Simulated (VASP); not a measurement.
# Ca3SbP (Pm-3m) in VASP: notebook

The runs below take Ca3SbP through single point, with PBEsol.

Everything below comes from runs of VASP 6.6.1. Logs are shortened: lines on timing, memory, paths and dates and some standing lists are left out, and cuts for length are marked.

### Step 1. The cell of the first run

Symmetry: Pm-3m, No. 221, cubic system. The conventional cell has a = 5.453 Å, b = 5.453 Å, c = 5.453 Å, α = 90.00°, β = 90.00°, γ = 90.00°. Ca (site symmetry 4/mmm) has 2 P at 2.73 Å within 3.6 Å. Within 5.1 Å of Sb (site symmetry m-3m) lie 12 Ca at 3.86 Å and 8 P at 4.72 Å. Within 3.6 Å of P (site symmetry m-3m) lie 6 Ca at 2.73 Å.

### Step 2. Single point, PBEsol

INCAR reads:

```
SYSTEM = Ca3SbP
PREC = Accurate
ENCUT = 520
EDIFF = 1E-6
ISMEAR = 0
SIGMA = 0.01
LREAL = .FALSE.
LASPH = .TRUE.
NELM = 60
ALGO = Normal
ISIF = 2
LWAVE = .FALSE.
LCHARG = .FALSE.
GGA = PS
NBANDS = 28
```

KPOINTS reads:

```
Automatic mesh
0
G
  3 3 3
  0 0 0
```

POSCAR reads:

```
Ca3SbP
1.0
    5.4532735211      0.0000000000      0.0000000000
    0.0000000000      5.4532735211      0.0000000000
    0.0000000000      0.0000000000      5.4532735211
Ca Sb P
3 1 1
Direct
    0.0000000000      0.5000000000      0.5000000000
    0.5000000000      0.0000000000      0.5000000000
    0.5000000000      0.5000000000      0.0000000000
    0.0000000000      0.0000000000      0.0000000000
    0.5000000000      0.5000000000      0.5000000000
```

Potentials or basis: VASP PAW PBE potentials, release 64 (Ca_sv, Sb, P).

Started as:

```sh
cat potpaw_PBE.64/Ca_sv/POTCAR potpaw_PBE.64/Sb/POTCAR potpaw_PBE.64/P/POTCAR > POTCAR
mpirun -np 1 vasp_std > vasp.out
```

OUTCAR:

```text
SYSTEM = Ca3SbP
   PREC = Accurate
   ENCUT = 520
   EDIFF = 1E-6
   ISMEAR = 0
   LREAL = .FALSE.
   LASPH = .TRUE.
   NELM = 60
   ISIF = 2
   GGA = PS

 ion  position               nearest neighbor table
   1  0.000  0.500  0.500-   5 2.73   5 2.73
   2  0.500  0.000  0.500-   5 2.73   5 2.73
   3  0.500  0.500  0.000-   5 2.73   5 2.73
   4  0.000  0.000  0.000-
   5  0.500  0.500  0.500-   1 2.73   2 2.73   3 2.73   3 2.73   2 2.73   1 2.73

  LATTYP: Found a simple cubic cell.
 ALAT       =     5.4532735211

  Lattice vectors:

 A1 = (   5.4532735211,   0.0000000000,   0.0000000000)
 A2 = (   0.0000000000,   5.4532735211,   0.0000000000)
 A3 = (   0.0000000000,   0.0000000000,   5.4532735211)

Analysis of symmetry for initial positions (statically):
=====================================================================
 Subroutine PRICEL returns:
 Original cell was already a primitive cell.

 Routine SETGRP: Setting up the symmetry group for a
 simple cubic supercell.

 Subroutine GETGRP returns: Found 48 space group operations
 (whereof 48 operations were pure point group operations)
 out of a pool of 48 trial point group operations.

The static configuration has the point symmetry O_h .

Analysis of symmetry for dynamics (positions and initial velocities):
=====================================================================
 Subroutine PRICEL returns:
 Original cell was already a primitive cell.

 Routine SETGRP: Setting up the symmetry group for a
 simple cubic supercell.

 Subroutine GETGRP returns: Found 48 space group operations
 (whereof 48 operations were pure point group operations)
 out of a pool of 48 trial point group operations.

The dynamic configuration has the point symmetry O_h .

 Subroutine INISYM returns: Found 48 space group operations
 (whereof 48 operations are pure point group operations),
 and found     1 'primitive' translations

----------------------------------------------------------------------------------------

                                     Primitive cell

  volume of cell :     162.1705

  direct lattice vectors                    reciprocal lattice vectors
     5.453273521  0.000000000  0.000000000     0.183376094  0.000000000  0.000000000
     0.000000000  5.453273521  0.000000000     0.000000000  0.183376094  0.000000000
     0.000000000  0.000000000  5.453273521     0.000000000  0.000000000  0.183376094

  length of vectors
     5.453273521  5.453273521  5.453273521     0.183376094  0.183376094  0.183376094

  position of ions in fractional coordinates (direct lattice)
     0.000000000  0.500000000  0.500000000
     0.500000000  0.000000000  0.500000000
     0.500000000  0.500000000  0.000000000
     0.000000000  0.000000000  0.000000000
     0.500000000  0.500000000  0.500000000

  ion indices of the primitive-cell ions
   primitive index   ion index
                 1           1
                 2           2
                 3           3
                 4           4
                 5           5

----------------------------------------------------------------------------------------

 KPOINTS: Automatic mesh

Automatic generation of k-mesh.
 Grid dimensions read from file:
 generate k-points for:    3    3    3

 Generating k-lattice:

  Cartesian coordinates                     Fractional coordinates (reciprocal lattice)
     0.061125365  0.000000000  0.000000000     0.333333333  0.000000000  0.000000000
     0.000000000  0.061125365  0.000000000     0.000000000  0.333333333  0.000000000
     0.000000000  0.000000000  0.061125365     0.000000000  0.000000000  0.333333333

  Length of vectors
     0.061125365  0.061125365  0.061125365

  Shift w.r.t. Gamma in fractional coordinates (k-lattice)
     0.000000000  0.000000000  0.000000000

 Subroutine IBZKPT returns following result:
 ===========================================

 Found      4 irreducible k-points:

 Following reciprocal coordinates:
            Coordinates               Weight
  0.000000  0.000000  0.000000      1.000000
  0.333333  0.000000  0.000000      6.000000
  0.333333  0.333333  0.000000     12.000000
  0.333333  0.333333  0.333333      8.000000
   k-points           NKPTS =      4   k-points in BZ     NKDIM =      4   number of bands    NBANDS=     28
   number of dos      NEDOS =    301   number of ions     NIONS =      5
   total plane-waves  NPLWV =  74088
   dimension x,y,z NGX =    42 NGY =   42 NGZ =   42
   dimension x,y,z NGXF=    84 NGYF=   84 NGZF=   84
   ions per type =               3   1   1
   NGX,Y,Z   is equivalent  to a cutoff of  12.80, 12.80, 12.80 a.u.
   NGXF,Y,Z  is equivalent  to a cutoff of  25.61, 25.61, 25.61 a.u.
 SYSTEM =  Ca3SbP
   PREC   = accura    normal or accurate (medium, high low for compatibility)
   ISTART =      0    job   : 0-new  1-cont  2-samecut
   ICHARG =      2    charge: 1-file 2-atom 10-const
   ISPIN  =      1    spin polarized calculation?
   LNONCOLLINEAR =      F non collinear calculations
   LSORBIT =      F    spin-orbit coupling
   LASPH  =      T    aspherical Exc in radial PAW
   ENCUT  =  520.0 eV  38.22 Ry    6.18 a.u.  10.14 10.14 10.14*2*pi/ulx,y,z
   NELM   =     60;   NELMIN=  2; NELMDL= -5     # of ELM steps
   EDIFF  = 0.1E-05   stopping-criterion for ELM
   LREAL  =      F    real-space projection
   EDIFFG = 0.1E-04   stopping-criterion for IOM
   NSW    =      0    number of steps for IOM
   IBRION =     -1    ionic relax: 0-MD 1-quasi-New 2-CG
   NFREE  =      0    steps in history (QN), initial steepest desc. (CG)
   ISIF   =      2    stress and relaxation
   ISYM   =      2    0-nonsym 1-usesym 2-fastsym
   POTIM  = 0.5000    time-step for ionic-motion
   TEBEG  =    0.0;   TEEND  =   0.0 temperature during run
   PSTRESS=    0.0 pullay stress
   NELECT =      40.0000    total number of electrons
   NUPDOWN=      -1.0000    fix difference up-down
   EMIN   =  10.00;   EMAX   =-10.00  energy-range for DOS
   EFERMI =   0.00;   METHOD = LEGACY
   ISMEAR =     0;   SIGMA  =   0.01  broadening in eV -4-tet -1-fermi 0-gaus
   EFERMI_NEDOS =   21; number of points for ismear=-14 and -15
   IALGO  =     38    algorithm
   IMIX   =      4    mixing-type and parameters
     AMIX     =   0.40;   BMIX     =  1.00
     AMIX_MAG =   1.60;   BMIX_MAG =  1.00
  volume/ion in A,a.u.               =      32.43       218.88
  Fermi-wavevector in a.u.,A,eV,Ry     =   1.026686  1.940155 14.341679  1.054084
  Thomas-Fermi vector in A             =   2.160592
   LORBIT       =      0    0 simple, 1 ext, 2 COOP (PROOUT), +10 PAW based schemes
   GGA     = PS    functional components
   LHFCALC =     F    Hartree Fock is set to
   AEXX    =    0.0000 exact exchange contribution
   IVDW    =     0    specifies the selected vdW correction
   LEPSILON=     F    determine dielectric tensor
   LRPA    =     F    only Hartree local field effects (RPA)
 non-spin polarized calculation
 Gauss-broadening in eV      SIGMA  =   0.01
  energy-cutoff  :      520.00
  volume of cell :      162.17
 maximum number of plane-waves:      4385
 NGX is ok and might be reduce to    42
   NGX = 21   NGY = 21   NGZ = 21

 number of electron      40.0000017 magnetization

 Free energy of the ion-electron system (eV)
  ---------------------------------------------------
  ext. energy  EPLUGINS =         0.00000000
  ---------------------------------------------------
  free energy    TOTEN  =       -21.52100409 eV

  energy without entropy =      -21.52100409  energy(sigma->0) =      -21.52100409

 E-fermi :   3.1631     XC(G=0):  -8.5381

 val. band max:        3.0856414479   @ k =   0.0000   0.0000   0.0000
 cond. band min:       3.5528100753   @ k =   0.0000   0.0000   0.0000
 fundamental gap:      0.4671686273
 Fermi energy:         3.1630902932

 k-point     1 :       0.0000    0.0000    0.0000
  band No.  band energies     occupation
      1     -38.0179      2.00000
      2     -37.9990      2.00000
      3     -37.9990      2.00000
      4     -19.1799      2.00000
      5     -19.1799      2.00000
      6     -19.1799      2.00000
[... 20 lines left out ...]
     27       6.5229      0.00000
     28       6.5230      0.00000

 k-point     2 :       0.3333    0.0000    0.0000
  band No.  band energies     occupation
      1     -38.0139      2.00000
      2     -38.0029      2.00000
      3     -37.9990      2.00000
      4     -19.1654      2.00000
      5     -19.1654      2.00000
      6     -19.1610      2.00000
[... 20 lines left out ...]
     27       6.1172      0.00000
     28       6.5363      0.00000

 k-point     3 :       0.3333    0.3333    0.0000
  band No.  band energies     occupation
      1     -38.0105      2.00000
      2     -38.0036      2.00000
      3     -38.0015      2.00000
      4     -19.1814      2.00000
      5     -19.1519      2.00000
      6     -19.1506      2.00000
[... 20 lines left out ...]
     27       6.3933      0.00000
     28       6.5438      0.00000

 k-point     4 :       0.3333    0.3333    0.3333
  band No.  band energies     occupation
      1     -38.0083      2.00000
      2     -38.0036      2.00000
      3     -38.0036      2.00000
      4     -19.1920      2.00000
      5     -19.1762      2.00000
      6     -19.1762      2.00000
[... 20 lines left out ...]
     27       6.2421      0.00000
     28       6.5744      0.00000

------------------------ aborting loop because EDIFF is reached ----------------------------------------

  FORCE on cell =-STRESS in cart. coord.  units (eV):
  Direction    XX          YY          ZZ          XY          YZ          ZX
  --------------------------------------------------------------------------------------
  -------------------------------------------------------------------------------------
  Total       -2.5595811     -2.5595811     -2.5595811      0.0000000      0.0000000      0.0000000
  in kB      -25.2876015    -25.2876015    -25.2876015      0.0000000      0.0000000      0.0000000
  external PRESSURE =     -25.2876015 kB  Pullay stress =       0.0000000 kB

 VOLUME and BASIS-vectors are now :
 -----------------------------------------------------------------------------
  energy-cutoff  :      520.00
  volume of cell :      162.17
      direct lattice vectors                 reciprocal lattice vectors
     5.453273521  0.000000000  0.000000000     0.183376094  0.000000000  0.000000000
     0.000000000  5.453273521  0.000000000     0.000000000  0.183376094  0.000000000
     0.000000000  0.000000000  5.453273521     0.000000000  0.000000000  0.183376094

 POSITION                                       TOTAL-FORCE (eV/Angst)
 -----------------------------------------------------------------------------------
      0.00000      2.72664      2.72664         0.000000      0.000000      0.000000
      2.72664      0.00000      2.72664         0.000000      0.000000      0.000000
      2.72664      2.72664      0.00000         0.000000      0.000000      0.000000
      0.00000      0.00000      0.00000         0.000000      0.000000      0.000000
      2.72664      2.72664      2.72664         0.000000      0.000000      0.000000
 -----------------------------------------------------------------------------------
    total drift:                                0.000000     -0.000000      0.000000

  FREE ENERGIE OF THE ION-ELECTRON SYSTEM (eV)
  ---------------------------------------------------
  free  energy   TOTEN  =       -21.5210040905 eV

  energy  without entropy=      -21.5210040905  energy(sigma->0) =      -21.52100409
```

Run time: 18 s. Hardware: 1 thread of Intel Xeon 6975P-C (Granite Rapids), shared host; peak memory 0.25 GiB.

Results:

| Item | Value |
| --- | --- |
| Free energy | -21.5210 eV |
| Pressure | -2.5 GPa |
| Band gap on the k mesh | 0.47 eV, direct |

Caveat: the PAW data sets were made with another functional, which shifts forces and pressure a little; spin-orbit coupling is left out, which moves the levels of the heavy elements. As with any semilocal functional, this PBEsol gap is likely too small.

### Step 3. Single point, PBEsol

This run uses another cell than the first one, of 33.37 Å³/atom, 1.029 times its volume.

INCAR reads:

```
ALGO = Normal
EDIFF = 1E-6
ENCUT = 520
GGA = PS
ISIF = 2
ISMEAR = 0
LASPH = T
LCHARG = F
LREAL = F
LWAVE = F
NBANDS = 28
NELM = 60
PREC = Accurate
SIGMA = 0.01
```

KPOINTS reads:

```
k-points
0
Gamma
  3 3 3
```

Edit POSCAR of step 2 so:

```diff
@@ -2,5 +2,5 @@
 1.0
-    5.4532735211      0.0000000000      0.0000000000
-    0.0000000000      5.4532735211      0.0000000000
-    0.0000000000      0.0000000000      5.4532735211
+    5.5052125854      0.0000000000      0.0000000000
+    0.0000000000      5.5052125854      0.0000000000
+    0.0000000000      0.0000000000      5.5052125854
 Ca Sb P
```

Potentials or basis: VASP PAW PBE potentials, release 64 (Ca_sv, Sb, P).

Started as:

```sh
cat potpaw_PBE.64/Ca_sv/POTCAR potpaw_PBE.64/Sb/POTCAR potpaw_PBE.64/P/POTCAR > POTCAR
mpirun -np 1 vasp_std > vasp.out
```

Wall time 18 s (1 thread of Intel Xeon 6975P-C (Granite Rapids), shared host); peak memory 0.25 GiB.

Results (log left out):

- Free energy: -21.4358 eV
- Pressure: -3.4 GPa
- Band gap on the k mesh: 0.39 eV, direct

Levels at points of the mesh, in eV from the valence-band top:
```tsv
k point	band 17	band 18	band 19	band 20	band 21	band 22	band 23	band 24
(0.00, 0.00, 0.00)	-1.80	0.00	0.00	0.00	0.39	0.67	0.67	1.07
```

Caveat: the PAW data sets were made with another functional, which shifts forces and pressure a little; spin-orbit coupling is left out, which moves the levels of the heavy elements.
